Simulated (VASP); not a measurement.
# BiAu2 (Fd-3m) in VASP: notebook, part 2 of 2

VASP 6.6.1.

## (4) Single point, r2SCAN (20.25 Å³/atom)

This run uses another cell than the first one, of 20.25 Å³/atom.

File POSCAR:

```
BiAu2
1.0
    0.0000000000      3.9308648206      3.9308648206
    3.9308648206      0.0000000000      3.9308648206
    3.9308648206      3.9308648206      0.0000000000
Bi Au
2 4
Direct
    0.0000000000      0.0000000000      0.0000000000
    0.2500000000      0.2500000000      0.2500000000
    0.6250000000      0.6250000000      0.6250000000
    0.1250000000      0.6250000000      0.6250000000
    0.6250000000      0.6250000000      0.1250000000
    0.6250000000      0.1250000000      0.6250000000
```

File INCAR.step1:

```
SYSTEM = BiAu2
  PREC = Accurate
  ENCUT = 520
  ISMEAR = 0
  SIGMA = 0.1
  LREAL = .False.
  LASPH = .True.
  NELM = 60
  NBANDS = 46
  GGA = PE
  ALGO = Normal
  EDIFF = 1E-4
  LWAVE = .True.
  LCHARG = .False.
```

File INCAR.step2:

```
SYSTEM = BiAu2
  PREC = Accurate
  ENCUT = 520
  EDIFF = 1E-6
  ISMEAR = 0
  SIGMA = 0.1
  LREAL = .False.
  LASPH = .True.
  NELM = 60
  ALGO = Normal
  ISIF = 2
  LWAVE = .False.
  LCHARG = .False.
  METAGGA = R2SCAN
  LMIXTAU = .True.
  NBANDS = 46
  ISTART = 1
```

File KPOINTS:

```
Automatic mesh
0
Gamma
  8 8 8
  0 0 0
```

Potentials or basis: VASP PAW PBE potentials, release 64 (Bi_d, Au).

The run is started by

```bash
$ cat potpaw_PBE.64/Bi_d/POTCAR potpaw_PBE.64/Au/POTCAR > POTCAR
$ cp INCAR.step1 INCAR
$ mpirun -np 1 vasp_std > vasp.out
$ cp INCAR.step2 INCAR
$ mpirun -np 1 vasp_std > vasp.out
```

OUTCAR:

```text
SYSTEM = BiAu2
   PREC = Accurate
   ENCUT = 520
   EDIFF = 1E-6
   ISMEAR = 0
   LREAL = .False.
   LASPH = .True.
   NELM = 60
   ISIF = 2
   METAGGA = R2SCAN
   ISTART = 1

 ion  position               nearest neighbor table
   1  0.000  0.000  0.000-   3 3.26   5 3.26   6 3.26   3 3.26   4 3.26   5 3.26   3 3.26   4 3.26
                             6 3.26   4 3.26   5 3.26   6 3.26   2 3.40   2 3.40   2 3.40   2 3.40
   2  0.250  0.250  0.250-   4 3.26   5 3.26   6 3.26   3 3.26   4 3.26   6 3.26   3 3.26   4 3.26
                             5 3.26   3 3.26   5 3.26   6 3.26   1 3.40   1 3.40   1 3.40   1 3.40
   3  0.625  0.625  0.625-   4 2.78   5 2.78   6 2.78   5 2.78   6 2.78   4 2.78   1 3.26   2 3.26
                             1 3.26   2 3.26   1 3.26   2 3.26
   4  0.125  0.625  0.625-   3 2.78   5 2.78   6 2.78   3 2.78   5 2.78   6 2.78   2 3.26   1 3.26
                             1 3.26   2 3.26   2 3.26   1 3.26
   5  0.625  0.625  0.125-   3 2.78   3 2.78   4 2.78   6 2.78   6 2.78   4 2.78   1 3.26   2 3.26
                             1 3.26   2 3.26   1 3.26   2 3.26
   6  0.625  0.125  0.625-   3 2.78   5 2.78   3 2.78   4 2.78   5 2.78   4 2.78   2 3.26   1 3.26
                             2 3.26   2 3.26   1 3.26   1 3.26

  LATTYP: Found a face centered cubic cell.
 ALAT       =     7.8617296412

  Lattice vectors:

[... 190 lines left out ...]

 val. band max:        9.6720971641   @ k =   0.0000   0.0000   0.0000
 cond. band min:       9.6883642117   @ k =  -0.2500   0.1250   0.0000
 fundamental gap:      0.0162670476
 Fermi energy:         9.6881077423

 k-point     1 :       0.0000    0.0000    0.0000
  band No.  band energies     occupation
      1     -14.2841      2.00000
      2     -14.2841      2.00000
      3     -14.2841      2.00000
      4     -14.2623      2.00000
      5     -14.2623      2.00000
      6     -14.1782      2.00000
[... 1165 lines left out ...]
     45      16.1833      0.00000
     46      17.3795      0.00000

 [... further k-points ...]
[... 5 lines left out ...]
  --------------------------------------------------------------------------------------
  -------------------------------------------------------------------------------------
  Total        6.2792088      6.2792088      6.2792088      0.0000000      0.0000000     -0.0000000
  in kB       82.8173219     82.8173219     82.8173219      0.0000000      0.0000000     -0.0000000
  external PRESSURE =      82.8173219 kB  Pullay stress =       0.0000000 kB

 VOLUME and BASIS-vectors are now :
 -----------------------------------------------------------------------------
  energy-cutoff  :      520.00
  volume of cell :      121.48
      direct lattice vectors                 reciprocal lattice vectors
     0.000000000  3.930864821  3.930864821    -0.127198472  0.127198472  0.127198472
     3.930864821  0.000000000  3.930864821     0.127198472 -0.127198472  0.127198472
     3.930864821  3.930864821  0.000000000     0.127198472  0.127198472 -0.127198472

 POSITION                                       TOTAL-FORCE (eV/Angst)
 -----------------------------------------------------------------------------------
      0.00000      0.00000      0.00000         0.000000     -0.000000     -0.000000
      1.96543      1.96543      1.96543        -0.000000      0.000000      0.000000
      4.91358      4.91358      4.91358         0.000000     -0.000000      0.000000
      4.91358      2.94815      2.94815         0.000000     -0.000000     -0.000000
      2.94815      2.94815      4.91358         0.000000     -0.000000     -0.000000
      2.94815      4.91358      2.94815         0.000000     -0.000000      0.000000
 -----------------------------------------------------------------------------------
    total drift:                                0.000000      0.000000      0.000000

  FREE ENERGIE OF THE ION-ELECTRON SYSTEM (eV)
  ---------------------------------------------------
  free  energy   TOTEN  =      -319.0986456637 eV

  energy  without entropy=     -319.0887287791  energy(sigma->0) =     -319.09368722
```

OSZICAR.step1:

```text
N       E                     dE             d eps       ncg     rms          rms(c)
DAV:   1     0.814232303994E+03    0.81423E+03   -0.36296E+04  2674   0.188E+03
DAV:   2     0.696170057769E+02   -0.74462E+03   -0.71835E+03  2720   0.525E+02
DAV:   3    -0.178743479763E+02   -0.87491E+02   -0.83734E+02  2930   0.170E+02
DAV:   4    -0.217751459959E+02   -0.39008E+01   -0.38669E+01  3038   0.365E+01
DAV:   5    -0.219260495747E+02   -0.15090E+00   -0.15088E+00  3744   0.754E+00    0.165E+01
DAV:   6    -0.207799065314E+02    0.11461E+01   -0.37742E+00  2860   0.109E+01    0.115E+01
DAV:   7    -0.206993395879E+02    0.80567E-01   -0.20064E-01  2874   0.253E+00    0.565E+00
DAV:   8    -0.206825390574E+02    0.16801E-01   -0.53849E-02  3158   0.126E+00    0.399E-01
DAV:   9    -0.206809999616E+02    0.15391E-02   -0.86524E-03  3316   0.713E-01    0.803E-02
DAV:  10    -0.206809753336E+02    0.24628E-04   -0.75535E-04  2694   0.157E-01
   1 F= -.20680975E+02 E0= -.20675805E+02  d E =-.103415E-01
```

Wall time 7.2 min (1 thread of Intel Xeon Platinum 8488C (Sapphire Rapids), shared host); peak memory 0.36 GiB.

What came out:

```yaml
Free_energy: -319.0986 eV
Pressure: 8.3 GPa
Band_gap_on_the_k_mesh: zero (bands 37 and 38 overlap by 2.31 eV)
```

Levels at points of the mesh, in eV from the Fermi level:
```csv
k point,band 34,band 35,band 36,band 37,band 38,band 39,band 40,band 41
"(0.00, 0.00, 0.00)",-1.79,-1.79,-1.79,-0.02,-0.02,-0.02,0.17,2.35
"(0.50, 0.00, 0.00)",-2.13,-2.13,-1.79,0.43,0.71,0.71,2.38,3.80
"(0.50, 0.50, 0.00)",-3.45,-1.60,-1.60,1.43,1.43,3.26,3.26,3.59
```

Caveat: the cell stands under pressure; the PAW data sets were made with another functional, which shifts forces and pressure a little; spin-orbit coupling is left out, which moves the levels of the heavy elements.

## (5) The runs side by side

```csv
cell,gap on the mesh (eV),pressure (GPa)
"a = 5.438 Å, angles 60.0°, 6 atoms",none,20.3
"a = 5.499 Å, angles 60.0°, 6 atoms",none,13.7
"a = 5.559 Å, angles 60.0°, 6 atoms",none,8.3
```

Alike in all rows: task single point; level r2SCAN; potentials or basis VASP PAW PBE potentials, release 64 (Bi_d, Au); no spin polarisation; k mesh 8 × 8 × 8; cutoff (eV) 520; smearing gaussian 0.1 eV.

Caveats: the cell stands under pressure; the PAW data sets were made with another functional, which shifts forces and pressure a little; spin-orbit coupling is left out, which moves the levels of the heavy elements.

Total energies depend on the potentials used, so only differences within one code and one set of settings carry meaning.

The gap in the log of VASP goes by the Fermi energy; the results here count the filled bands.